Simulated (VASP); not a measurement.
Here is a VASP 6.6.1 calculation.

INCAR

```
SYSTEM = In2Au
PREC     = Accurate       ! precision mode
ENCUT    = 520            ! plane-wave cutoff, eV
EDIFF    = 1E-7           ! SCF threshold, eV
ISMEAR   = 0              ! smearing method
SIGMA    = 0.1            ! smearing width, eV
LREAL    = .FALSE.        ! projectors in reciprocal space
LASPH    = .TRUE.         ! aspherical terms in the spheres
NELM     = 100            ! most SCF steps
ALGO     = Fast           ! electronic algorithm
ISIF     = 2              ! what is computed and relaxed
LWAVE    = .FALSE.        ! write WAVECAR
LCHARG   = .FALSE.        ! write CHGCAR
GGA      = PE             ! functional
NBANDS   = 26             ! bands
```

KPOINTS

```
regular mesh
0
G
  4 4 4
  0 0 0
```

File POSCAR:

```
In2Au
1.0
    0.0000000000      3.2879912900      3.2879912900
    3.2879912900      0.0000000000      3.2879912900
    3.2879912900      3.2879912900      0.0000000000
In Au
2 1
Direct
    0.7500000000      0.7500000000      0.7500000000
    0.2500000000      0.2500000000      0.2500000000
    0.0000000000      0.0000000000      0.0000000000
```

Potentials or basis: VASP PAW PBE potentials, release 64 (In_d, Au).

Command:

```console
$ cat potpaw_PBE.64/In_d/POTCAR potpaw_PBE.64/Au/POTCAR > POTCAR
$ mpirun -np 1 vasp_std > vasp.out
```

Problem. What does it give for the pressure?

Solution. 3.2 GPa.

Problem. Predict the band gap on the k mesh.

Solution. None (metal or under the smearing width).

Caveat: the k mesh is coarse (spacing up to 0.41 Å⁻¹), so the values aren't converged. Spin-orbit coupling is left out, which matters for the levels of Au.

The PBE single point behind this (3 atoms in its input) took 21 s of wall time on one MPI rank of Intel Xeon Platinum 8488C (Sapphire Rapids). The host was shared with other jobs, which can slow a run.
